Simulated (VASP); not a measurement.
# ZrSe2: band edges, masses and strain, part 9 of 11

The runs below take ZrSe2 at its given cell and follow the band edges through several levels. The start is a cell from a database of measured crystal structures.

VASP 6.6.1, plane waves and PAW; the level of theory is named at each step.

So far. Step 16 (Bands of the strained cell, strain along x 0.5 %): The run ends at a pressure of 0.46 GPa, with forces up to 2.1e-4 eV/Å. Step 18 (Bands of the strained cell): The run ends at a pressure of 0.91 GPa, with forces up to 4.2e-4 eV/Å.

The database entry behind the starting cell differs from later determinations by our own check (c about 0.8 % long), so it need not match the best structure at ambient conditions.

## Step 20: Bands of the strained cell

Level of this step: PBE; plane waves and PAW (Zr_sv, Se) (VASP).

INCAR

```
SYSTEM = ZrSe2
PREC = Accurate
ENCUT = 400
EDIFF = 1E-06
NELM = 100
ISMEAR = 0
SIGMA = 0.02
LREAL = .FALSE.
ALGO = Normal
GGA = PE
NBANDS = 25
LASPH = .TRUE.
LORBIT = 11
LWAVE = .FALSE.
LCHARG = .FALSE.
KPAR = 4
ISIF = 2
```

POSCAR

```
ZrSe2
1.0
    3.7980000000      0.0000000000      0.0000000000
   -1.8990000000      3.3056098200      0.0000000000
    0.0000000000      0.0000000000      6.1920000000
Zr Se
1 2
Direct
    0.0000000000      0.0000000000      0.0000000000
    0.3329518314      0.6659046629      0.2540628663
    0.6670481686      0.3340953371      0.7459371337
```

KPOINTS

```
Automatic mesh
0
Gamma
8 8 6
0 0 0
```

KPOINTS_OPT

```
Line mode
16
Line-mode
Reciprocal
  0.00000000   0.00000000   0.00000000 GAMMA
 -0.66501247   0.33250623   0.00000000 X

 -0.66501247   0.33250623   0.00000000 X
 -0.50000000   0.00000000   0.00000000 S

 -0.50000000   0.00000000   0.00000000 S
 -0.50000000   0.00000000   0.50000000 R

 -0.50000000   0.00000000   0.50000000 R
 -0.66501247   0.33250623   0.50000000 A

 -0.66501247   0.33250623   0.50000000 A
  0.00000000   0.00000000   0.50000000 Z

  0.00000000   0.00000000   0.50000000 Z
  0.00000000   0.00000000   0.00000000 GAMMA

  0.00000000   0.00000000   0.00000000 GAMMA
  0.00000000  -0.50000000   0.00000000 Y

  0.00000000  -0.50000000   0.00000000 Y
 -0.33498753  -0.33250623   0.00000000 X1

 -0.33498753  -0.33250623   0.00000000 X1
 -0.33498753  -0.33250623   0.50000000 A1

 -0.33498753  -0.33250623   0.50000000 A1
  0.00000000  -0.50000000   0.50000000 T

  0.00000000  -0.50000000   0.50000000 T
  0.00000000  -0.50000000   0.00000000 Y

  0.00000000   0.00000000   0.50000000 Z
  0.00000000  -0.50000000   0.50000000 T
```

Potentials, in the order of the species: Zr_sv and Se (PBE family, release 64).

Launch:

```bash
mpirun -np 4 vasp_std
```

What it wrote:

```text
[... set-up lines as in an earlier step ...]
 entering main loop
       N       E                     dE             d eps       ncg     rms          rms(c)
DAV:   1     0.130360873605E+03    0.13036E+03   -0.96403E+03  5716   0.712E+02
DAV:   2    -0.138277737767E+02   -0.14419E+03   -0.13904E+03  7148   0.198E+02
DAV:   3    -0.210922675399E+02   -0.72645E+01   -0.71924E+01  8790   0.390E+01
DAV:   4    -0.212370492716E+02   -0.14478E+00   -0.14457E+00  7491   0.470E+00
[...]
DAV:  11    -0.195735797481E+02    0.11436E-04   -0.35487E-05  7032   0.294E-02    0.248E-02
DAV:  12    -0.195735971863E+02   -0.17438E-04   -0.21870E-05  6137   0.225E-02    0.832E-03
DAV:  13    -0.195735981524E+02   -0.96602E-06   -0.12915E-06  6822   0.502E-03
   1 F= -.19573598E+02 E0= -.19573598E+02  d E =-.870604E-22
 Start KPOINTS_OPT (optional k-point list driver)
k-point batch [1-114\192]
       N       E                     dE             ncg
DAV:   1    -0.107804846151E+05   -0.67449E+05     5788
DAV:   2    -0.266423199342E+05   -0.15862E+05     7053
DAV:   3    -0.274555657913E+05   -0.81325E+03     8848
DAV:   4    -0.274729550711E+05   -0.17389E+02     7587
DAV:   5    -0.274731460962E+05   -0.19103E+00     7742
DAV:   6    -0.274731493976E+05   -0.33015E-02     7744
DAV:   7    -0.274731494934E+05   -0.95770E-04     6852
DAV:   8    -0.274731494964E+05   -0.29594E-05     5172
DAV:   9    -0.274731494966E+05   -0.21633E-06     4743
k-point batch [115-192\192]
       N       E                     dE             ncg
DAV:   1     0.106587250895E+04   -0.59607E+05     3964
DAV:   2    -0.977916848725E+04   -0.10845E+05     4877
DAV:   3    -0.103215566960E+05   -0.54239E+03     6007
DAV:   4    -0.103330164128E+05   -0.11460E+02     5030
DAV:   5    -0.103331750900E+05   -0.15868E+00     5320
DAV:   6    -0.103331768682E+05   -0.17782E-02     5130
DAV:   7    -0.103331769071E+05   -0.38897E-04     4551
DAV:   8    -0.103331769086E+05   -0.15154E-05     3527
DAV:   9    -0.103331769087E+05   -0.12438E-06     3043
```

The job ended after 47 s (4 MPI ranks of Intel Xeon 6975P-C (Granite Rapids), shared host; peak memory 1.3 GiB; 2.4 min of CPU time).

OUTCAR, selected parts (step 20):

```text
  Total        0.1056419     -0.0940955      0.6518012      0.0000000     -0.0050908      0.0000000
  in kB        2.1772559     -1.9392865     13.4334716      0.0000000     -0.1049201      0.0000000
  external PRESSURE =       4.5571470 kB  Pullay stress =       0.0000000 kB

 POSITION                                       TOTAL-FORCE (eV/Angst)
 -----------------------------------------------------------------------------------
      0.00000      0.00000      0.00000         0.000000      0.000000      0.000000
     -0.00000      2.20122      1.57316        -0.000000     -0.000026     -0.000148
      1.89900      1.10439      4.61884         0.000000      0.000026      0.000148
 -----------------------------------------------------------------------------------
    total drift:                                0.000000     -0.000000      0.000000

  FREE ENERGIE OF THE ION-ELECTRON SYSTEM (eV)
  ---------------------------------------------------
  free  energy   TOTEN  =       -19.5735981524 eV

  energy  without entropy=      -19.5735981524  energy(sigma->0) =      -19.57359815

[... 2 parts as in an earlier step ...]

[... 1 further part left out ...]
[key lines of the parts left out:]
E-fermi :   4.3658
```

Electronic bands along the path, in eV, zero at the valence-band top; v1 is the highest filled band, c1 the lowest empty one:

```tsv
point	v4	v3	v2	v1	c1	c2	c3	c4
Γ	-2.65	-0.09	-0.06	0.00	1.01	1.04	1.48	4.16
0.53 of the way	-3.21	-2.40	-1.94	-0.89	1.23	1.98	2.60	3.54
X	-3.53	-2.34	-2.31	-1.76	1.69	2.52	2.54	3.95
0.47 of the way	-2.58	-2.47	-2.41	-1.82	1.36	2.46	2.60	4.05
S	-2.68	-2.48	-2.18	-1.39	0.50	2.47	2.82	4.71
0.47 of the way	-2.57	-2.54	-1.61	-1.23	0.45	2.47	2.81	4.63
R	-2.67	-2.54	-1.05	-0.99	0.31	2.47	2.80	4.32
0.47 of the way	-2.63	-2.53	-1.88	-1.32	0.94	2.43	2.56	4.10
A	-3.33	-2.41	-2.02	-2.01	1.75	2.11	2.13	4.77
0.47 of the way	-2.48	-2.02	-1.96	-1.07	1.43	1.60	2.79	3.87
Z	-2.60	-2.12	-0.27	-0.24	0.98	1.02	1.86	4.57
0.47 of the way	-2.62	-1.13	-0.19	-0.16	1.00	1.03	1.78	4.38
Γ	-2.65	-0.09	-0.06	0.00	1.01	1.04	1.48	4.16
0.47 of the way	-2.54	-2.45	-1.03	-0.58	0.85	2.01	2.16	4.05
Y	-2.67	-2.44	-2.20	-1.35	0.50	2.46	2.81	4.70
0.53 of the way	-2.58	-2.45	-2.43	-1.81	1.38	2.45	2.58	4.05
X1	-3.53	-2.34	-2.31	-1.76	1.69	2.52	2.54	3.95
0.47 of the way	-3.59	-2.19	-2.17	-2.02	1.72	2.31	2.33	4.30
A1	-3.33	-2.41	-2.02	-2.01	1.75	2.11	2.13	4.77
0.53 of the way	-2.60	-2.53	-1.87	-1.34	0.94	2.42	2.54	4.11
T	-2.63	-2.53	-1.01	-1.00	0.30	2.46	2.79	4.33
0.47 of the way	-2.56	-2.54	-1.50	-1.16	0.43	2.46	2.80	4.58
Y	-2.67	-2.44	-2.20	-1.35	0.50	2.46	2.81	4.70
jump to Z	-2.60	-2.12	-0.27	-0.24	0.98	1.02	1.86	4.57
0.47 of the way	-2.47	-2.19	-1.07	-1.03	0.81	2.07	2.60	3.52
T	-2.63	-2.53	-1.01	-1.00	0.30	2.46	2.79	4.33
```

Of the projections kept (Zr, Se), the largest for each band there; the rest of the weight can lie on other orbitals:

```tsv
point	v4	v3	v2	v1	c1	c2	c3	c4
Γ	Se 0.54	Se 0.98	Se 0.98	Se 0.99	Zr 0.95	Zr 0.95	Zr 0.87	Zr 0.58
X	Se 0.70	Se 0.74	Se 0.75	Se 0.92	Zr 0.94	Zr 0.78	Zr 0.79	Zr 0.82
S	Se 0.62	Se 0.57	Se 0.94	Se 0.95	Zr 0.76	Zr 0.99	Zr 0.95	Zr 0.81
R	Se 0.60	Se 0.65	Se 0.94	Se 0.95	Zr 0.84	Zr 0.99	Zr 0.95	Zr 0.70
A	Se 0.75	Se 0.93	Se 0.68	Se 0.68	Zr 0.96	Zr 0.84	Zr 0.84	Zr 0.73
Z	Se 0.53	Se 0.99	Se 0.98	Se 0.98	Zr 0.95	Zr 0.95	Zr 0.77	Zr 0.57
```

For the least gap on mesh and path, step 8 gave 0.296 eV; this run, with strain along y 0.5 %, gives 0.302 eV.

## Step 21: Strained cell, atoms relaxed

INCAR: that of step 20 with these lines changed.

```diff
@@ -10,3 +10,3 @@
 GGA = PE
-NBANDS = 25
+NBANDS = 18
 LASPH = .TRUE.
@@ -16,2 +16,5 @@
 KPAR = 4
+IBRION = 2
+NSW = 30
 ISIF = 2
+EDIFFG = -0.003
```

POSCAR

```
ZrSe2
1.0
    3.7980000000      0.0000000000      0.0000000000
   -1.8990000000      3.2891640000      0.0000000000
    0.0000000000      0.0000000000      6.1610400000
Zr Se
1 2
Direct
    0.0000000000      0.0000000000      0.0000000000
    0.3333330000      0.6666670000      0.2546983659
    0.6666670000      0.3333330000      0.7453016341
```

KPOINTS is that of step 20.

Launch:

```bash
mpirun -np 4 vasp_std
```

What it wrote:

```text
[... set-up lines as in an earlier step ...]
 entering main loop
       N       E                     dE             d eps       ncg     rms          rms(c)
DAV:   1     0.142287711588E+03    0.14229E+03   -0.10081E+04  1800   0.989E+02
DAV:   2    -0.130343794221E+02   -0.15532E+03   -0.15296E+03  2356   0.252E+02
DAV:   3    -0.210260282530E+02   -0.79916E+01   -0.79516E+01  2854   0.525E+01
DAV:   4    -0.212023542904E+02   -0.17633E+00   -0.17609E+00  2548   0.686E+00
[...]
DAV:  12    -0.195689413700E+02   -0.10443E-04   -0.25499E-05  1998   0.303E-02    0.895E-03
DAV:  13    -0.195689423886E+02   -0.10186E-05   -0.11912E-06  1912   0.615E-03    0.304E-03
DAV:  14    -0.195689425307E+02   -0.14207E-06   -0.68137E-07  1342   0.444E-03
   1 F= -.19568943E+02 E0= -.19568943E+02  d E =-.195689E+02
[...]
N       E                     dE             d eps       ncg     rms          rms(c)
DAV:   1    -0.195692808648E+02   -0.33848E-03   -0.22054E-02  1824   0.649E-01    0.710E-02
DAV:   2    -0.195693388216E+02   -0.57957E-04   -0.79000E-04  2128   0.132E-01    0.321E-02
DAV:   3    -0.195693371345E+02    0.16872E-05   -0.88980E-06  2646   0.177E-02    0.193E-02
DAV:   4    -0.195693358323E+02    0.13021E-05   -0.37342E-06  1996   0.105E-02    0.204E-03
DAV:   5    -0.195693357659E+02    0.66410E-07   -0.76996E-07  1122   0.507E-03
   2 F= -.19569336E+02 E0= -.19569336E+02  d E =-.393235E-03
 trial-energy change:   -0.000393  1 .order   -0.000394   -0.000524   -0.000264
 step:   2.0123(harm=  2.0123)  dis= 0.00716  next Energy=   -19.569470 (dE=-0.528E-03)
[...]
N       E                     dE             d eps       ncg     rms          rms(c)
DAV:   1    -0.195694131108E+02   -0.77278E-04   -0.22630E-02  1808   0.657E-01    0.727E-02
DAV:   2    -0.195694727348E+02   -0.59624E-04   -0.81182E-04  2130   0.133E-01    0.326E-02
DAV:   3    -0.195694709668E+02    0.17680E-05   -0.91990E-06  2652   0.179E-02    0.195E-02
DAV:   4    -0.195694696374E+02    0.13294E-05   -0.38285E-06  2008   0.106E-02    0.205E-03
DAV:   5    -0.195694695666E+02    0.70847E-07   -0.80385E-07  1120   0.518E-03
   3 F= -.19569470E+02 E0= -.19569470E+02  d E =-.527036E-03
[...]
reached required accuracy - stopping structural energy minimisation
```

It took 19 s on 4 MPI ranks; peak memory 0.75 GiB; 58 s of CPU time.

Parts of OUTCAR (step 21):

```text
  Total        0.1747447      0.1747447      0.7469801     -0.0000000      0.0000000     -0.0000000
  in kB        3.6376434      3.6376423     15.5498113     -0.0000000      0.0000000     -0.0000000
  external PRESSURE =       7.6083657 kB  Pullay stress =       0.0000000 kB

 POSITION                                       TOTAL-FORCE (eV/Angst)
 -----------------------------------------------------------------------------------
      0.00000      0.00000      0.00000        -0.000000      0.000000     -0.000000
     -0.00000      2.19278      1.57636        -0.000000      0.000000      0.000227
      1.89900      1.09639      4.58468         0.000000      0.000000     -0.000227
 -----------------------------------------------------------------------------------
    total drift:                                0.000000     -0.000000      0.000000

  FREE ENERGIE OF THE ION-ELECTRON SYSTEM (eV)
  ---------------------------------------------------
  free  energy   TOTEN  =       -19.5694695666 eV

  energy  without entropy=      -19.5694695666  energy(sigma->0) =      -19.56946957

[... 2 parts as in an earlier step ...]

[... 2 further parts left out ...]
[key lines of the parts left out:]
E-fermi :   4.5443
```

## Step 22: Bands of the strained cell

INCAR: that of step 21 with these lines changed.

```diff
@@ -10,3 +10,3 @@
 GGA = PE
-NBANDS = 18
+NBANDS = 25
 LASPH = .TRUE.
@@ -16,5 +16,2 @@
 KPAR = 4
-IBRION = 2
-NSW = 30
 ISIF = 2
-EDIFFG = -0.003
```

POSCAR

```
ZrSe2
1.0
    3.7980000000      0.0000000000      0.0000000000
   -1.8990000000      3.2891640000      0.0000000000
    0.0000000000      0.0000000000      6.1610400000
Zr Se
1 2
Direct
    0.0000000000      0.0000000000      0.0000000000
    0.3333330000      0.6666670000      0.2558600937
    0.6666670000      0.3333330000      0.7441399063
```

KPOINTS is that of step 21.

KPOINTS_OPT

```
Line mode
16
Line-mode
Reciprocal
  0.00000000   0.00000000   0.00000000 GAMMA
  0.50000000   0.00000000   0.00000000 M

  0.50000000   0.00000000   0.00000000 M
  0.33333333   0.33333333   0.00000000 K

  0.33333333   0.33333333   0.00000000 K
  0.00000000   0.00000000   0.00000000 GAMMA

  0.00000000   0.00000000   0.00000000 GAMMA
  0.00000000   0.00000000   0.50000000 A

  0.00000000   0.00000000   0.50000000 A
  0.50000000   0.00000000   0.50000000 L

  0.50000000   0.00000000   0.50000000 L
  0.33333333   0.33333333   0.50000000 H

  0.33333333   0.33333333   0.50000000 H
  0.00000000   0.00000000   0.50000000 A

  0.50000000   0.00000000   0.50000000 L
  0.50000000   0.00000000   0.00000000 M

  0.33333333   0.33333333   0.00000000 K
  0.33333333   0.33333333   0.50000000 H
```

Launch:

```bash
mpirun -np 4 vasp_std
```

What it wrote:

```text
[... set-up lines as in an earlier step ...]
 entering main loop
       N       E                     dE             d eps       ncg     rms          rms(c)
DAV:   1     0.130088499502E+03    0.13009E+03   -0.97646E+03  2508   0.715E+02
DAV:   2    -0.136416624291E+02   -0.14373E+03   -0.13848E+03  3107   0.198E+02
DAV:   3    -0.210530072277E+02   -0.74113E+01   -0.73370E+01  3880   0.391E+01
DAV:   4    -0.212122834207E+02   -0.15928E+00   -0.15911E+00  3272   0.481E+00
[...]
DAV:  11    -0.195694511782E+02    0.13062E-04   -0.38820E-05  3095   0.305E-02    0.249E-02
DAV:  12    -0.195694683984E+02   -0.17220E-04   -0.21590E-05  2705   0.226E-02    0.788E-03
DAV:  13    -0.195694692331E+02   -0.83469E-06   -0.11058E-06  3009   0.468E-03
   1 F= -.19569469E+02 E0= -.19569469E+02  d E =-.116666E-19
 Start KPOINTS_OPT (optional k-point list driver)
k-point batch [1-50\144]
       N       E                     dE             ncg
DAV:   1    -0.449742673735E+04   -0.28089E+05     2532
DAV:   2    -0.115736097520E+05   -0.70762E+04     3085
DAV:   3    -0.119334877939E+05   -0.35988E+03     3908
DAV:   4    -0.119409639262E+05   -0.74761E+01     3256
DAV:   5    -0.119410611161E+05   -0.97190E-01     3342
DAV:   6    -0.119410631172E+05   -0.20011E-02     3366
DAV:   7    -0.119410631684E+05   -0.51180E-04     2954
DAV:   8    -0.119410631706E+05   -0.21356E-05     2237
DAV:   9    -0.119410631707E+05   -0.14041E-06     2013
[...]
k-point batch [101-144\144]
       N       E                     dE             ncg
DAV:   1     0.451181694876E+03   -0.31776E+05     2216
DAV:   2    -0.573844196218E+04   -0.61896E+04     2732
DAV:   3    -0.604497927601E+04   -0.30654E+03     3532
DAV:   4    -0.605114247584E+04   -0.61632E+01     2756
DAV:   5    -0.605123023174E+04   -0.87756E-01     3047
DAV:   6    -0.605123161765E+04   -0.13859E-02     2835
DAV:   7    -0.605123166694E+04   -0.49290E-04     2628
DAV:   8    -0.605123166893E+04   -0.19940E-05     1921
DAV:   9    -0.605123166904E+04   -0.10337E-06     1633
```

Run time: 29 s. Hardware: 4 MPI ranks; peak memory 0.93 GiB.

From OUTCAR (step 22):

```text
  Total        0.1751915      0.1751915      0.7465221     -0.0000000     -0.0000000      0.0000000
  in kB        3.6469442      3.6469431     15.5402764     -0.0000000     -0.0000000      0.0000000
  external PRESSURE =       7.6113879 kB  Pullay stress =       0.0000000 kB

 POSITION                                       TOTAL-FORCE (eV/Angst)
 -----------------------------------------------------------------------------------
      0.00000      0.00000      0.00000        -0.000000      0.000000      0.000000
     -0.00000      2.19278      1.57636         0.000000     -0.000000      0.000363
      1.89900      1.09639      4.58468         0.000000      0.000000     -0.000363
 -----------------------------------------------------------------------------------
    total drift:                               -0.000000     -0.000000      0.000000

  FREE ENERGIE OF THE ION-ELECTRON SYSTEM (eV)
  ---------------------------------------------------
  free  energy   TOTEN  =       -19.5694692331 eV

  energy  without entropy=      -19.5694692331  energy(sigma->0) =      -19.56946923

[... 2 parts as in an earlier step ...]

[... 1 further part left out ...]
[key lines of the parts left out:]
E-fermi :   4.4841
```

Electronic bands along the path, in eV, zero at the valence-band top; v1 is the highest filled band, c1 the lowest empty one:

```tsv
point	v4	v3	v2	v1	c1	c2	c3	c4
Γ	-2.69	-0.08	-0.08	0.00	1.01	1.01	1.44	4.13
0.53 of the way	-2.89	-2.46	-1.19	-0.86	0.74	2.09	2.26	4.24
M	-2.73	-2.49	-2.25	-1.41	0.46	2.47	2.82	4.69
0.47 of the way	-2.60	-2.47	-2.39	-1.89	1.22	2.44	2.63	4.14
K	-3.58	-2.37	-2.37	-1.78	1.68	2.52	2.52	3.94
0.47 of the way	-3.24	-2.43	-1.98	-0.92	1.20	1.97	2.58	3.53
Γ	-2.69	-0.08	-0.08	0.00	1.01	1.01	1.44	4.13
0.47 of the way	-2.66	-0.96	-0.17	-0.17	0.99	0.99	1.72	4.31
A	-2.63	-2.19	-0.28	-0.28	0.98	0.98	1.84	4.56
0.47 of the way	-2.51	-2.22	-1.10	-1.07	0.79	2.05	2.59	3.53
L	-2.69	-2.58	-1.05	-1.00	0.26	2.46	2.80	4.29
0.47 of the way	-2.66	-2.57	-1.90	-1.35	0.90	2.42	2.55	4.09
H	-3.36	-2.48	-2.05	-2.05	1.74	2.09	2.09	4.80
0.47 of the way	-2.50	-2.05	-2.00	-1.12	1.41	1.57	2.77	3.87
A	-2.63	-2.19	-0.28	-0.28	0.98	0.98	1.84	4.56
jump to L	-2.69	-2.58	-1.05	-1.00	0.26	2.46	2.80	4.29
0.47 of the way	-2.61	-2.58	-1.53	-1.20	0.39	2.46	2.81	4.55
M	-2.73	-2.49	-2.25	-1.41	0.46	2.47	2.82	4.69
jump to K	-3.58	-2.37	-2.37	-1.78	1.68	2.52	2.52	3.94
0.47 of the way	-3.64	-2.22	-2.22	-2.05	1.71	2.30	2.30	4.31
H	-3.36	-2.48	-2.05	-2.05	1.74	2.09	2.09	4.80
```

Of the projections kept (Zr, Se), the largest for each band there; the rest of the weight can lie on other orbitals:

```tsv
point	v4	v3	v2	v1	c1	c2	c3	c4
Γ	Se 0.54	Se 0.98	Se 0.98	Se 0.99	Zr 0.95	Zr 0.95	Zr 0.86	Zr 0.58
M	Se 0.61	Se 0.57	Se 0.94	Se 0.95	Zr 0.76	Zr 0.99	Zr 0.95	Zr 0.81
K	Se 0.70	Se 0.74	Se 0.74	Se 0.92	Zr 0.94	Zr 0.78	Zr 0.78	Zr 0.82
Γ	Se 0.54	Se 0.98	Se 0.98	Se 0.99	Zr 0.95	Zr 0.95	Zr 0.86	Zr 0.58
A	Se 0.53	Se 0.99	Se 0.98	Se 0.98	Zr 0.95	Zr 0.95	Zr 0.77	Zr 0.57
L	Se 0.60	Se 0.65	Se 0.95	Se 0.95	Zr 0.84	Zr 0.99	Zr 0.95	Zr 0.70
```

For the least gap on mesh and path, step 8 gave 0.296 eV; this run, with strain along z -0.5 %, gives 0.263 eV.

(Part 9 of 11 ends here.)

[Lines on the potential files, build, host, timing and source positions are cut from VASP's logs without a mark.]

[Logs are printed without paths, hosts, clocks, repeated set-up lines and the standing remarks that a program may print on its own settings, such as how far it seeks lower states.]

[Hosts, paths, dates, database ids (printed as entryN), source tags and the programs' standing remarks are cut or masked in the printed files.]

[In band tables of VASP the shares of atoms and orbitals are scaled to a sum of 1 inside the atoms' spheres.]
